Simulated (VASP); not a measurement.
## RhPb: the relaxed cell at several levels

Aim: relax RhPb at several levels and hold each cell against experiment. The levels: PBEsol, LDA, PBE, r2SCAN and PBEsol + D3(BJ). The start is a cell from a database of measured crystal structures.

Calculated with VASP 6.6.1; PBEsol; plane waves and PAW (Rh_pv, Pb_d), in the first sound run; inputs show where later runs differ.

This is a report of a sequence of runs, with most program output left out.

## Step 1: Set-up

Before any relaxation, the start is as follows. The structure is hexagonal, space group P6/mmm (No. 191). The conventional cell has a = 5.678 Å, b = 5.678 Å, c = 4.428 Å, α = 90.00°, β = 90.00°, γ = 120.00°. Nearest to Rh lie 6 Pb at 2.75 to 2.84 Å and 4 Rh at 2.84 Å. Nearest to Pb lie 6 Rh at 2.75 Å. Nearest to Pb lie 6 Rh at 2.84 Å. Farther neighbours are not listed.

## Step 2: Relaxation with PBEsol

Properties are meant for the cell that this level of theory prefers, so cell and atoms are relaxed first (ISIF = 3) until forces and stress are small; EDIFFG sets the threshold. PBEsol restores the gradient expansion of exchange and is tuned for the cells of solids.

INCAR

```
SYSTEM = RhPb
PREC = Accurate
ENCUT = 520
EDIFF = 1E-06
NELM = 100
ISMEAR = -1
SIGMA = 0.05
LREAL = .FALSE.
ALGO = Normal
GGA = PS
NBANDS = 53
LASPH = .TRUE.
LORBIT = 11
LWAVE = .FALSE.
LCHARG = .FALSE.
KPAR = 2
IBRION = 2
NSW = 60
ISIF = 3
EDIFFG = -0.01
```

POSCAR

```
RhPb
1.0
    5.6780000000      0.0000000000      0.0000000000
   -2.8390000000      4.9172922427      0.0000000000
    0.0000000000      0.0000000000      4.4280000000
Rh Pb
3 3
Direct
    0.5000000000      0.0000000000      0.0000000000
    0.5000000000      0.5000000000      0.0000000000
    0.0000000000      0.5000000000      0.0000000000
    0.3333333333      0.6666666667      0.5000000000
    0.6666666667      0.3333333333      0.5000000000
    0.0000000000      0.0000000000      0.0000000000
```

KPOINTS

```
Automatic mesh
0
Gamma
5 5 5
0 0 0
```

PAW data sets: Rh_pv and Pb_d (PBE family, release 64).

On the command line:

```
$ mpirun -np 2 vasp_std
```

Wall time 3.4 min (2 MPI ranks of AMD EPYC 7R43, shared host); peak memory 0.52 GiB.

This run has no spin polarisation. Its electron count is odd, so without a moment it is a metal by construction. The k-mesh is coarse for a metal. The PAW data sets were made with PBE, which is usual practice but a small mismatch for other functionals. The run keeps the 24 symmetry operations of its start, so it cannot find a distortion of lower symmetry.

The steps of the relaxation:

```tsv
step	energy less that of the first step (eV)	largest force (eV/Å)	pressure (GPa)	volume (Å³)
1	0.0000	0.0000	-0.26	123.63
2	-0.0033	0.0000	0.38	123.02
3	-0.0034	0.0000	0.29	123.11
4	-0.0034	0.0000	-0.27	123.64
5	-0.0037	0.0000	0.01	123.37
```

```tsv
conventional cell, symmetrised	before	after	change
a (Å)	5.678	5.657	-0.4 %
b (Å)	5.678	5.657	-0.4 %
c (Å)	4.428	4.452	+0.5 %
volume (Å³/atom)	20.61	20.56	-0.2 %
```

The relaxed structure:

```cif
data_structure
_symmetry_space_group_name_H-M 'P 1'
_symmetry_Int_Tables_number 1
_cell_length_a 5.6568
_cell_length_b 5.6568
_cell_length_c 4.4519
_cell_angle_alpha 90.000
_cell_angle_beta 90.000
_cell_angle_gamma 120.000
_cell_volume 123.37
loop_
_atom_site_label
_atom_site_type_symbol
_atom_site_fract_x
_atom_site_fract_y
_atom_site_fract_z
_atom_site_occupancy
Rh1 Rh 0.50000 0.00000 0.00000 1
Rh2 Rh 0.50000 0.50000 0.00000 1
Rh3 Rh 0.00000 0.50000 0.00000 1
Pb4 Pb 0.33333 0.66667 0.50000 1
Pb5 Pb 0.66667 0.33333 0.50000 1
Pb6 Pb 0.00000 0.00000 0.00000 1
```

This step gave:

* electrons: 87
* bands: 53
* irreducible k-points: 15
* symmetry operations: 24
* free energy (TOTEN): -36.84 eV
* energy at zero smearing: -36.83 eV
* Fermi energy: 9.046 eV
* pressure: 0.01001 GPa
* metallic: yes
* SCF cycles over all ionic steps: 41

It ends with forces that vanish by symmetry and a pressure of 0.01 GPa. The volume lies -0.2 % from that of the database's start, which holds the thermal and zero-point expansion of its experiment. The conventional cell has a = 5.657 and c = 4.452 Å.

## Step 3: Relaxation with LDA

This step: LDA; plane waves and PAW (Rh_pv, Pb_d) (VASP 6.6.1).

LDA, the lowest rung, knows the local density alone.

INCAR: that of step 2 with these lines changed.

```diff
@@ -9,3 +9,3 @@
 ALGO = Normal
-GGA = PS
+GGA = CA
 NBANDS = 53
```

POSCAR is that of step 2.

KPOINTS is that of step 2.

On the command line:

```
$ mpirun -np 2 vasp_std
```

Elapsed: 3.4 min, on 2 MPI ranks; peak memory 0.43 GiB.

The PAW data sets were made with PBE, though LDA sets exist; this is a small mismatch.

The steps of the relaxation:

```tsv
step	energy less that of the first step (eV)	largest force (eV/Å)	pressure (GPa)	volume (Å³)
1	0.0000	0.0000	-3.12	123.63
2	0.0369	0.0000	5.45	116.59
3	-0.0303	0.0000	0.04	120.72
4	-0.0303	0.0000	0.12	120.66
5	-0.0314	0.0000	0.06	120.71
```

```tsv
conventional cell, symmetrised	before	after	change
a (Å)	5.678	5.618	-1.1 %
b (Å)	5.678	5.618	-1.1 %
c (Å)	4.428	4.416	-0.3 %
volume (Å³/atom)	20.61	20.12	-2.4 %
```

The relaxed structure:

```
Rh Pb
1.0
     5.61811    0.00000    0.00000
    -2.80906    4.86543    0.00000
     0.00000    0.00000    4.41615
Rh Pb
3 3
Direct
  0.50000 0.00000 0.00000
  0.50000 0.50000 0.00000
  0.00000 0.50000 0.00000
  0.33333 0.66667 0.50000
  0.66667 0.33333 0.50000
  0.00000 0.00000 0.00000
```

Numbers from this step:

- free energy (TOTEN): -39.54 eV
- energy at zero smearing: -39.53 eV
- Fermi energy: 9.206 eV
- pressure: 0.05505 GPa
- SCF cycles over all ionic steps: 44

It ends at 20.12 Å³/atom, -2.4 % from the start, with 0.06 GPa left. The conventional cell has a = 5.618 and c = 4.416 Å.

## Step 4: Relaxation with PBE

This step: PBE; plane waves and PAW (Rh_pv, Pb_d) (VASP 6.6.1).

PBE, the usual starting point, adds the gradient of the density.

INCAR: that of step 3 with these lines changed.

```diff
@@ -9,3 +9,3 @@
 ALGO = Normal
-GGA = CA
+GGA = PE
 NBANDS = 53
```

POSCAR is that of step 3.

KPOINTS is that of step 3.

On the command line:

```
$ mpirun -np 2 vasp_std
```

Run time: 5.2 min. Hardware: 2 MPI ranks; peak memory 0.51 GiB.

Relaxation path:

```tsv
step	energy less that of the first step (eV)	largest force (eV/Å)	pressure (GPa)	volume (Å³)
1	0.0000	0.0000	5.71	123.63
2	0.0374	0.0000	-5.43	137.23
3	-0.1013	0.0000	-0.10	129.60
4	-0.1013	0.0000	0.00	129.48
5	-0.1023	0.0000	0.04	129.44
6	-0.1023	0.0000	0.05	129.43
7	-0.1023	0.0000	0.06	129.41
8	-0.1023	0.0000	0.05	129.42
```

```tsv
conventional cell, symmetrised	before	after	change
a (Å)	5.678	5.748	+1.2 %
b (Å)	5.678	5.748	+1.2 %
c (Å)	4.428	4.524	+2.2 %
volume (Å³/atom)	20.61	21.57	+4.7 %
```

The relaxed structure:

```cif
data_structure
_symmetry_space_group_name_H-M 'P 1'
_symmetry_Int_Tables_number 1
_cell_length_a 5.7477
_cell_length_b 5.7477
_cell_length_c 4.5237
_cell_angle_alpha 90.000
_cell_angle_beta 90.000
_cell_angle_gamma 120.000
_cell_volume 129.42
loop_
_atom_site_label
_atom_site_type_symbol
_atom_site_fract_x
_atom_site_fract_y
_atom_site_fract_z
_atom_site_occupancy
Rh1 Rh 0.50000 0.00000 0.00000 1
Rh2 Rh 0.50000 0.50000 0.00000 1
Rh3 Rh 0.00000 0.50000 0.00000 1
Pb4 Pb 0.33333 0.66667 0.50000 1
Pb5 Pb 0.66667 0.33333 0.50000 1
Pb6 Pb 0.00000 0.00000 0.00000 1
```

It ends at 21.57 Å³/atom, +4.7 % from the start, with 0.05 GPa left. The conventional cell has a = 5.748 and c = 4.524 Å.

## Step 5: Relaxation with r2SCAN

This step: r2SCAN; plane waves and PAW (Rh_pv, Pb_d) (VASP 6.6.1).

r2SCAN adds the kinetic-energy density, costs more than a GGA and is run with LASPH.

INCAR: that of step 4 with these lines changed.

```diff
@@ -9,5 +9,5 @@
 ALGO = Normal
-GGA = PE
+METAGGA = R2SCAN
+LASPH = .TRUE.
 NBANDS = 53
-LASPH = .TRUE.
 LORBIT = 11
```

POSCAR is that of step 4.

KPOINTS is that of step 4.

On the command line:

```
$ mpirun -np 2 vasp_std
```

The job ended after 20 min (2 MPI ranks; peak memory 0.53 GiB).

Step by step:

```tsv
step	energy less that of the first step (eV)	largest force (eV/Å)	pressure (GPa)	volume (Å³)
1	0.0000	0.0000	2.67	123.63
2	0.0181	0.0000	-3.34	129.88
3	-0.0215	0.0000	-0.05	126.22
4	-0.0215	0.0000	0.00	126.17
5	-0.0219	0.0000	0.03	126.13
6	-0.0219	0.0000	0.07	126.12
7	-0.0219	0.0000	0.05	126.12
```

```tsv
conventional cell, symmetrised	before	after	change
a (Å)	5.678	5.705	+0.5 %
b (Å)	5.678	5.705	+0.5 %
c (Å)	4.428	4.475	+1.1 %
volume (Å³/atom)	20.61	21.02	+2.0 %
```

The relaxed structure:

```xyz
6
Lattice="5.7048 0.0000 0.0000 -2.8524 4.9405 0.0000 0.0000 0.0000 4.4748" Properties=species:S:1:pos:R:3 pbc="T T T"
Rh    2.8524    0.0000    0.0000
Rh    1.4262    2.4702    0.0000
Rh   -1.4262    2.4702    0.0000
Pb    0.0000    3.2937    2.2374
Pb    2.8524    1.6468    2.2374
Pb    0.0000    0.0000    0.0000
```

It ends at 21.02 Å³/atom, +2.0 % from the start, with 0.05 GPa left. The conventional cell has a = 5.705 and c = 4.475 Å.

## Step 6: Relaxation with PBEsol + D3(BJ)

This step: PBEsol with D3(BJ); plane waves and PAW (Rh_pv, Pb_d) (VASP 6.6.1).

A dispersion term adds the long-range attraction that semilocal functionals lack. D3 with Becke-Johnson damping keeps a finite attraction at short range.

INCAR: that of step 5 with these lines changed.

```diff
@@ -9,5 +9,6 @@
 ALGO = Normal
-METAGGA = R2SCAN
+GGA = PS
+IVDW = 12
+NBANDS = 53
 LASPH = .TRUE.
-NBANDS = 53
 LORBIT = 11
```

POSCAR is that of step 5.

KPOINTS is that of step 5.

On the command line:

```
$ mpirun -np 2 vasp_std
```

Elapsed: 4.3 min, on 2 MPI ranks; peak memory 0.53 GiB; 8.6 min of CPU time.

Dispersion corrections of this kind ignore metallic screening and tend to overbind metals.

It ends at 19.92 Å³/atom, -3.3 % from the start, with 0.05 GPa left. The conventional cell has a = 5.598 and c = 4.403 Å. Against plain PBEsol, the dispersion term moves a by -1.0 % and c by -1.1 %.

## Step 7: The cells as a table

This step: relaxed cells at several levels; plane waves and PAW (VASP 6.6.1).

This step runs nothing: it gathers the runs above.

Lengths are those of the conventional cell; cost is the wall time of each run, as given at its step, times its ranks, without the set-up around it. Results by level, by row:

```tsv
level	volume (Å³/atom)	change from the start (%)	a (Å)	c (Å)	cost (core minutes)
PBEsol	20.56	-0.2	5.657	4.452	6.84
LDA	20.12	-2.4	5.618	4.416	6.7
PBE	21.57	4.7	5.748	4.524	10.3
r2SCAN	21.02	2	5.705	4.475	39.5
PBEsol + D3(BJ)	19.92	-3.3	5.598	4.403	8.67
```

## Step 8: Outcome

```
volume, PBEsol          : 20.56 Å³/atom
volume, LDA             : 20.12 Å³/atom
volume, PBE             : 21.57 Å³/atom
volume, r2SCAN          : 21.02 Å³/atom
volume, PBEsol + D3(BJ) : 19.92 Å³/atom
```

In words: For RhPb the levels give volumes between 19.92 Å³/atom (PBEsol + D3(BJ)) and 21.57 Å³/atom (PBE), a spread of 8.3 %, while the cost of the finished runs spans a factor of 5.9. Against the volume of the start, a cell from experiment, PBEsol comes nearest (-0.2 %) and PBE lies farthest (+4.7 %); thermal expansion is in that cell alone. Within 2 % of it: PBEsol. The costs hold the number of ionic steps as well as the price of the functional. Against the listed lengths the levels give a from -1.4 % to +1.2 % and c from -0.6 % to +2.2 %. Adding D3(BJ) to PBEsol changes the volume by -3.1 % (a by -1.0 % and c by -1.1 %). Pairwise corrections of the D and TS kind ignore the screening in a metal, so they may overbind here. Within 0.02 Å all end in space group P6/mmm; the runs can't lower the symmetry of the start. The k-sampling is coarse for a metal, so the Fermi level, pressures and the shape of the cell carry errors. Spin-orbit coupling is left out. Each is a single relaxation on the plane waves of the start cell, so larger changes of volume carry a basis-set error that was not tested here. Zero-point and thermal expansion are not included.

[Lines on the potential files, build, host, timing and source positions are cut from VASP's logs without a mark.]

[Logs are printed without paths, hosts, clocks, repeated set-up lines and the standing remarks that a program may print on its own settings, such as how far it seeks lower states.]

[Hosts, paths, dates, database ids (printed as entryN), source tags and the programs' standing remarks are cut or masked in the printed files.]

[A measured line is paired with the nearest computed mode of its activity, which favours agreement.]

[In band tables of VASP the shares of atoms and orbitals are scaled to a sum of 1 inside the atoms' spheres.]
